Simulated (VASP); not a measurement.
# YHg2 (P6/mmm) in VASP: notebook, part 2 of 3

VASP 6.6.1. The steps go on from the part before.

## Step 3: Electric field gradients, PBEsol (equal xx and yy strain of -2 %)

File INCAR:

```
SYSTEM = YHg2
  PREC = Accurate
  ENCUT = 520
  EDIFF = 1E-8
  ISMEAR = -1
  SIGMA = 0.03
  LREAL = .FALSE.
  LASPH = .TRUE.
  NELM = 60
  ALGO = Normal
  ISIF = 2
  LWAVE = .FALSE.
  LCHARG = .FALSE.
  GGA = PS
  LEFG = .TRUE.
  NBANDS = 24
```

File KPOINTS:

```
regular mesh
0
G
  10 10 12
  0 0 0
```

File POSCAR:

```
YHg2
1.0
    4.6755811876      0.0000000000      0.0000000000
   -2.3377905938      4.0491720859      0.0000000000
    0.0000000000      0.0000000000      3.5360000000
Y Hg
1 2
Direct
    0.0000000000      0.0000000000      0.0000000000
    0.3333333333      0.6666666667      0.5000000000
    0.6666666667      0.3333333333      0.5000000000
```

Potentials or basis: VASP PAW PBE potentials, release 64 (Y_sv, Hg).

Command:

```console
$ cat potpaw_PBE.64/Y_sv/POTCAR potpaw_PBE.64/Hg/POTCAR > POTCAR
$ mpirun -np 1 vasp_std > vasp.out
```

OUTCAR:

```text
SYSTEM = YHg2
   PREC = Accurate
   ENCUT = 520
   EDIFF = 1E-8
   ISMEAR = -1
   LREAL = .FALSE.
   LASPH = .TRUE.
   NELM = 60
   ISIF = 2
   GGA = PS

 ion  position               nearest neighbor table
   1  0.000  0.000  0.000-   2 3.23   3 3.23   2 3.23   3 3.23   2 3.23   2 3.23   3 3.23   3 3.23
                             3 3.23   3 3.23   2 3.23   2 3.23
   2  0.333  0.667  0.500-   3 2.70   3 2.70   3 2.70   1 3.23   1 3.23   1 3.23   1 3.23   1 3.23
                             1 3.23
   3  0.667  0.333  0.500-   2 2.70   2 2.70   2 2.70   1 3.23   1 3.23   1 3.23   1 3.23   1 3.23
                             1 3.23

  LATTYP: Found a hexagonal cell.
 ALAT       =     4.6755811876
 C/A-ratio  =     0.7562696183

  Lattice vectors:

 A1 = (   4.6755811876,   0.0000000000,   0.0000000000)
 A2 = (  -2.3377905938,   4.0491720859,   0.0000000000)
 A3 = (   0.0000000000,   0.0000000000,   3.5360000000)

Analysis of symmetry for initial positions (statically):
=====================================================================
 Subroutine PRICEL returns:
 Original cell was already a primitive cell.

 Routine SETGRP: Setting up the symmetry group for a
 hexagonal supercell.

 Subroutine GETGRP returns: Found 24 space group operations
 (whereof 24 operations were pure point group operations)
 out of a pool of 24 trial point group operations.

The static configuration has the point symmetry D_6h.

Analysis of symmetry for dynamics (positions and initial velocities):
=====================================================================
 Subroutine PRICEL returns:
 Original cell was already a primitive cell.

 Routine SETGRP: Setting up the symmetry group for a
 hexagonal supercell.

 Subroutine GETGRP returns: Found 24 space group operations
 (whereof 24 operations were pure point group operations)
 out of a pool of 24 trial point group operations.

The dynamic configuration has the point symmetry D_6h.

 Subroutine INISYM returns: Found 24 space group operations
 (whereof 24 operations are pure point group operations),
 and found     1 'primitive' translations

----------------------------------------------------------------------------------------

                                     Primitive cell

  volume of cell :      66.9444

  direct lattice vectors                    reciprocal lattice vectors
     4.675581188  0.000000000  0.000000000     0.213877154  0.123482033  0.000000000
    -2.337790594  4.049172086  0.000000000     0.000000000  0.246964065  0.000000000
     0.000000000  0.000000000  3.536000000     0.000000000  0.000000000  0.282805430

  length of vectors
     4.675581188  4.675581188  3.536000000     0.246964065  0.246964065  0.282805430

  position of ions in fractional coordinates (direct lattice)
     0.000000000  0.000000000  0.000000000
     0.333333333  0.666666667  0.500000000
     0.666666667  0.333333333  0.500000000

  ion indices of the primitive-cell ions
   primitive index   ion index
                 1           1
[... 83 lines left out ...]
   TEBEG  =    0.0;   TEEND  =   0.0 temperature during run
   PSTRESS=    0.0 pullay stress
   NELECT =      35.0000    total number of electrons
   NUPDOWN=      -1.0000    fix difference up-down
   EMIN   =  10.00;   EMAX   =-10.00  energy-range for DOS
   EFERMI =   0.00;   METHOD = LEGACY
   ISMEAR =    -1;   SIGMA  =   0.03  broadening in eV -4-tet -1-fermi 0-gaus
   EFERMI_NEDOS =   21; number of points for ismear=-14 and -15
   IALGO  =     38    algorithm
   IMIX   =      4    mixing-type and parameters
     AMIX     =   0.40;   BMIX     =  1.00
     AMIX_MAG =   1.60;   BMIX_MAG =  1.00
  volume/ion in A,a.u.               =      22.31       150.59
  Fermi-wavevector in a.u.,A,eV,Ry     =   1.318842  2.492250 23.665220  1.739345
  Thomas-Fermi vector in A             =   2.448783
   LORBIT       =      0    0 simple, 1 ext, 2 COOP (PROOUT), +10 PAW based schemes
   GGA     = PS    functional components
   LHFCALC =     F    Hartree Fock is set to
   AEXX    =    0.0000 exact exchange contribution
   IVDW    =     0    specifies the selected vdW correction
   LEPSILON=     F    determine dielectric tensor
   LRPA    =     F    only Hartree local field effects (RPA)
 non-spin polarized calculation
  energy-cutoff  :      520.00
  volume of cell :       66.94
 maximum number of plane-waves:      1825
 NGX is ok and might be reduce to    36
   NGX = 17   NGY = 17   NGZ = 13

 number of electron      35.0000000 magnetization

 Free energy of the ion-electron system (eV)
  ---------------------------------------------------
  ext. energy  EPLUGINS =         0.00000000
  ---------------------------------------------------
  free energy    TOTEN  =        -9.46467982 eV

  energy without entropy =       -9.45851293  energy(sigma->0) =       -9.46159638

 E-fermi :   4.2804     XC(G=0): -11.2946

 val. band max:        4.2755506930   @ k =   0.4000  -0.0000   0.4167
 cond. band min:       4.2834751212   @ k =   0.2000   0.2000   0.5000
 fundamental gap:      0.0079244283
 Fermi energy:         4.2803746791

 k-point     1 :       0.0000    0.0000    0.0000
  band No.  band energies     occupation
      1     -38.7774      2.00000
      2     -18.7941      2.00000
      3     -18.7941      2.00000
      4     -18.6421      2.00000
      5      -5.3615      2.00000
      6      -4.0183      2.00000
[... 637 lines left out ...]
     23       9.7942      0.00000
     24      12.1800      0.00000

 [... further k-points ...]

------------------------ aborting loop because EDIFF is reached ----------------------------------------

  FORCE on cell =-STRESS in cart. coord.  units (eV):
  Direction    XX          YY          ZZ          XY          YZ          ZX
  --------------------------------------------------------------------------------------
  -------------------------------------------------------------------------------------
  Total        3.2654522      3.2654522      0.1492051      0.0000000      0.0000000      0.0000000
  in kB       78.1519501     78.1519501      3.5709197      0.0000000      0.0000000      0.0000000
  external PRESSURE =      53.2916066 kB  Pullay stress =       0.0000000 kB

 VOLUME and BASIS-vectors are now :
 -----------------------------------------------------------------------------
  energy-cutoff  :      520.00
  volume of cell :       66.94
      direct lattice vectors                 reciprocal lattice vectors
     4.675581188  0.000000000  0.000000000     0.213877154  0.123482033  0.000000000
    -2.337790594  4.049172086  0.000000000     0.000000000  0.246964065  0.000000000
     0.000000000  0.000000000  3.536000000     0.000000000  0.000000000  0.282805430

 POSITION                                       TOTAL-FORCE (eV/Angst)
 -----------------------------------------------------------------------------------
      0.00000      0.00000      0.00000         0.000000      0.000000     -0.000000
     -0.00000      2.69945      1.76800         0.000000      0.000000      0.000000
      2.33779      1.34972      1.76800        -0.000000      0.000000     -0.000000
 -----------------------------------------------------------------------------------
    total drift:                                0.000000      0.000000     -0.000000

  FREE ENERGIE OF THE ION-ELECTRON SYSTEM (eV)
  ---------------------------------------------------
  free  energy   TOTEN  =        -9.4646798194 eV

  energy  without entropy=       -9.4585129349  energy(sigma->0) =       -9.46159638

 Electric field gradients (V/A^2)
---------------------------------------------------------------------
 ion       V_xx      V_yy      V_zz      V_xy      V_xz      V_yz
---------------------------------------------------------------------
   1       5.915     5.915   -11.830     0.000    -0.000    -0.000
   2    -199.627  -199.627   399.254    -0.000     0.000    -0.000
   3    -199.627  -199.627   399.254    -0.000     0.000    -0.000
---------------------------------------------------------------------

 Electric field gradients after diagonalization (V/A^2)
 (convention: |V_zz| > |V_xx| > |V_yy|)
----------------------------------------------------------------------
 ion       V_xx      V_yy      V_zz     asymmetry (V_yy - V_xx)/ V_zz
----------------------------------------------------------------------
   1       5.915     5.915   -11.830       0.000
   2    -199.628  -199.627   399.254       0.000
   3    -199.628  -199.627   399.254       0.000
----------------------------------------------------------------------

           NMR quadrupolar parameters

 Cq : quadrupolar parameter    Cq=e*Q*V_zz/h
 eta: asymmetry parameters     (V_yy - V_xx)/ V_zz
 Q  : nuclear electric quadrupole moment in mb (millibarn)
----------------------------------------------------------------------
 ion       Cq(MHz)       eta       Q (mb)
----------------------------------------------------------------------
   1      -0.029       0.000       1.000
   2       0.965       0.000       1.000
   3       0.965       0.000       1.000
----------------------------------------------------------------------
```

It took 3.2 min on 1 thread of Intel Xeon 8259CL, shared host; peak memory 0.31 GiB.

Results:

```yaml
Free_energy: -9.4647 eV
Pressure: 5.3 GPa
```

Stress tensor (GPa, compression positive):
```
7.82 0.00 0.00
0.00 7.82 0.00
0.00 0.00 0.36
```

Levels at points of the mesh, in eV from the Fermi level:
| k point | band 14 | band 15 | band 16 | band 17 | band 18 | band 19 | band 20 | band 21 |
| --- | --- | --- | --- | --- | --- | --- | --- | --- |
| (0.00, 0.00, 0.00) | -6.87 | -6.87 | -0.82 | -0.82 | -0.03 | 1.09 | 3.31 | 3.31 |
| (0.50, 0.00, 0.00) | -6.55 | -5.98 | -5.32 | -0.52 | -0.23 | 1.90 | 2.04 | 2.26 |
| (0.00, 0.00, 0.50) | -6.38 | -5.47 | -3.80 | 1.27 | 1.27 | 2.39 | 2.39 | 3.36 |
| (0.50, 0.00, 0.50) | -6.29 | -4.77 | -3.35 | -1.52 | -0.93 | -0.82 | 2.92 | 3.17 |

Electric field gradients, principal values (V/Å²):
```tsv
atom	least	middle	greatest (by size)
1 Y	5.915	5.915	-11.830
2 Hg	-199.627	-199.628	399.254
3 Hg	-199.627	-199.628	399.254
```

Caveat: the cell differs from its parent crystal (equal xx and yy strain of -2 %); without QUAD_EFG the Cq values of the log hold for a quadrupole moment of 1 mb, not for the nuclei; the PAW data sets were made with another functional, which shifts forces and pressure a little; spin-orbit coupling is left out, which moves the levels of the heavy elements.

## Step 4: Electric field gradients, PBEsol (volume scaled by 0.96)

File INCAR:

```
ALGO = Normal ; EDIFF = 1E-8
ENCUT = 520 ; GGA = PS
ISIF = 2 ; ISMEAR = -1
LASPH = T ; LCHARG = F
LEFG = T ; LREAL = F
LWAVE = F ; NBANDS = 24
NELM = 100 ; PREC = Accurate
SIGMA = 0.03
```

File KPOINTS:

```
k-points
0
Gamma
  10 10 12
```

File POSCAR:

```
YHg2
1.0
    4.7065203181      0.0000000000      0.0000000000
   -2.3532601590      4.0759661589      0.0000000000
    0.0000000000      0.0000000000      3.4882103579
Y Hg
1 2
Direct
    0.0000000000      0.0000000000      0.0000000000
    0.3333333333      0.6666666667      0.5000000000
    0.6666666667      0.3333333333      0.5000000000
```

Potentials or basis: VASP PAW PBE potentials, release 64 (Y_sv, Hg).

Command:

```console
$ cat potpaw_PBE.64/Y_sv/POTCAR potpaw_PBE.64/Hg/POTCAR > POTCAR
$ mpirun -np 1 vasp_std > vasp.out
```

OUTCAR:

```text
EDIFF = 1E-8
   ENCUT = 520
   GGA = PS
   ISIF = 2
   ISMEAR = -1
   LASPH = T
   LREAL = F
   NELM = 100
   PREC = Accurate

 ion  position               nearest neighbor table
   1  0.000  0.000  0.000-   2 3.23   3 3.23   2 3.23   3 3.23   2 3.23   2 3.23   3 3.23   3 3.23
                             3 3.23   3 3.23   2 3.23   2 3.23
   2  0.333  0.667  0.500-   3 2.72   3 2.72   3 2.72   1 3.23   1 3.23   1 3.23   1 3.23   1 3.23
                             1 3.23
   3  0.667  0.333  0.500-   2 2.72   2 2.72   2 2.72   1 3.23   1 3.23   1 3.23   1 3.23   1 3.23
                             1 3.23

  LATTYP: Found a hexagonal cell.
[... 876 lines left out ...]
---------------------------------------------------------------------
 ion       V_xx      V_yy      V_zz      V_xy      V_xz      V_yz
---------------------------------------------------------------------
   1       6.689     6.689   -13.378     0.000    -0.000    -0.000
   2    -193.429  -193.430   386.860    -0.001     0.000    -0.000
   3    -193.429  -193.430   386.860    -0.001     0.000    -0.000
---------------------------------------------------------------------

 Electric field gradients after diagonalization (V/A^2)
 (convention: |V_zz| > |V_xx| > |V_yy|)
----------------------------------------------------------------------
 ion       V_xx      V_yy      V_zz     asymmetry (V_yy - V_xx)/ V_zz
----------------------------------------------------------------------
   1       6.689     6.689   -13.378       0.000
   2    -193.431  -193.429   386.860       0.000
   3    -193.431  -193.429   386.860       0.000
----------------------------------------------------------------------

           NMR quadrupolar parameters

 Cq : quadrupolar parameter    Cq=e*Q*V_zz/h
 eta: asymmetry parameters     (V_yy - V_xx)/ V_zz
 Q  : nuclear electric quadrupole moment in mb (millibarn)
----------------------------------------------------------------------
 ion       Cq(MHz)       eta       Q (mb)
----------------------------------------------------------------------
   1      -0.032       0.000       1.000
   2       0.935       0.000       1.000
   3       0.935       0.000       1.000
----------------------------------------------------------------------
```

OSZICAR:

```text
N       E                     dE             d eps       ncg     rms          rms(c)
DAV:   1     0.248409967601E+03    0.24841E+03   -0.18065E+04  4704   0.144E+03
DAV:   2    -0.159205906409E+01   -0.25000E+03   -0.23967E+03  5136   0.368E+02
DAV:   3    -0.100670285457E+02   -0.84750E+01   -0.84033E+01  6728   0.648E+01
DAV:   4    -0.102141740181E+02   -0.14715E+00   -0.14707E+00  5592   0.687E+00
DAV:   5    -0.102169164928E+02   -0.27425E-02   -0.27422E-02  6128   0.751E-01    0.302E+01
DAV:   6    -0.961242360604E+01    0.60449E+00   -0.12820E+00  5104   0.104E+01    0.181E+01
DAV:   7    -0.950652044776E+01    0.10590E+00   -0.51331E-01  5760   0.445E+00    0.405E+00
DAV:   8    -0.950225279099E+01    0.42677E-02   -0.36072E-02  5752   0.136E+00    0.533E-01
DAV:   9    -0.950063664325E+01    0.16161E-02   -0.72342E-03  5336   0.568E-01    0.156E-01
DAV:  10    -0.950063863914E+01   -0.19959E-05   -0.56587E-04  6096   0.117E-01    0.292E-02
DAV:  11    -0.950064238170E+01   -0.37426E-05   -0.13314E-05  5488   0.249E-02    0.117E-02
DAV:  12    -0.950064360738E+01   -0.12257E-05   -0.14513E-06  5776   0.969E-03    0.212E-03
DAV:  13    -0.950064380028E+01   -0.19290E-06   -0.51323E-08  5800   0.162E-03    0.992E-04
DAV:  14    -0.950064378975E+01    0.10528E-07   -0.94214E-09  3472   0.717E-04    0.378E-04
DAV:  15    -0.950064376924E+01    0.20507E-07   -0.18906E-09  2656   0.302E-04    0.255E-04
DAV:  16    -0.950064377367E+01   -0.44338E-08   -0.26754E-10  2496   0.115E-04
   1 F= -.95006438E+01 E0= -.94978344E+01  d E =-.561876E-02
```

Wall time 3.5 min (1 thread of Oxide Virtual Turin-like, shared host); peak memory 0.27 GiB.

What came out:

```yaml
Free_energy: -9.5006 eV
Pressure: 4.7 GPa
```

Stress tensor (GPa, compression positive):
```
6.57 0.00 0.00
0.00 6.57 0.00
0.00 0.00 0.94
```

Electric field gradients, principal values (V/Å²):
| atom | least | middle | greatest (by size) |
| --- | --- | --- | --- |
| 1 Y | 6.689 | 6.689 | -13.378 |
| 2 Hg | -193.429 | -193.431 | 386.860 |
| 3 Hg | -193.429 | -193.431 | 386.860 |

Caveat: without QUAD_EFG the Cq values of the log hold for a quadrupole moment of 1 mb, not for the nuclei; the PAW data sets were made with another functional, which shifts forces and pressure a little; spin-orbit coupling is left out, which moves the levels of the heavy elements.

(Continued in part 3 of 3.)
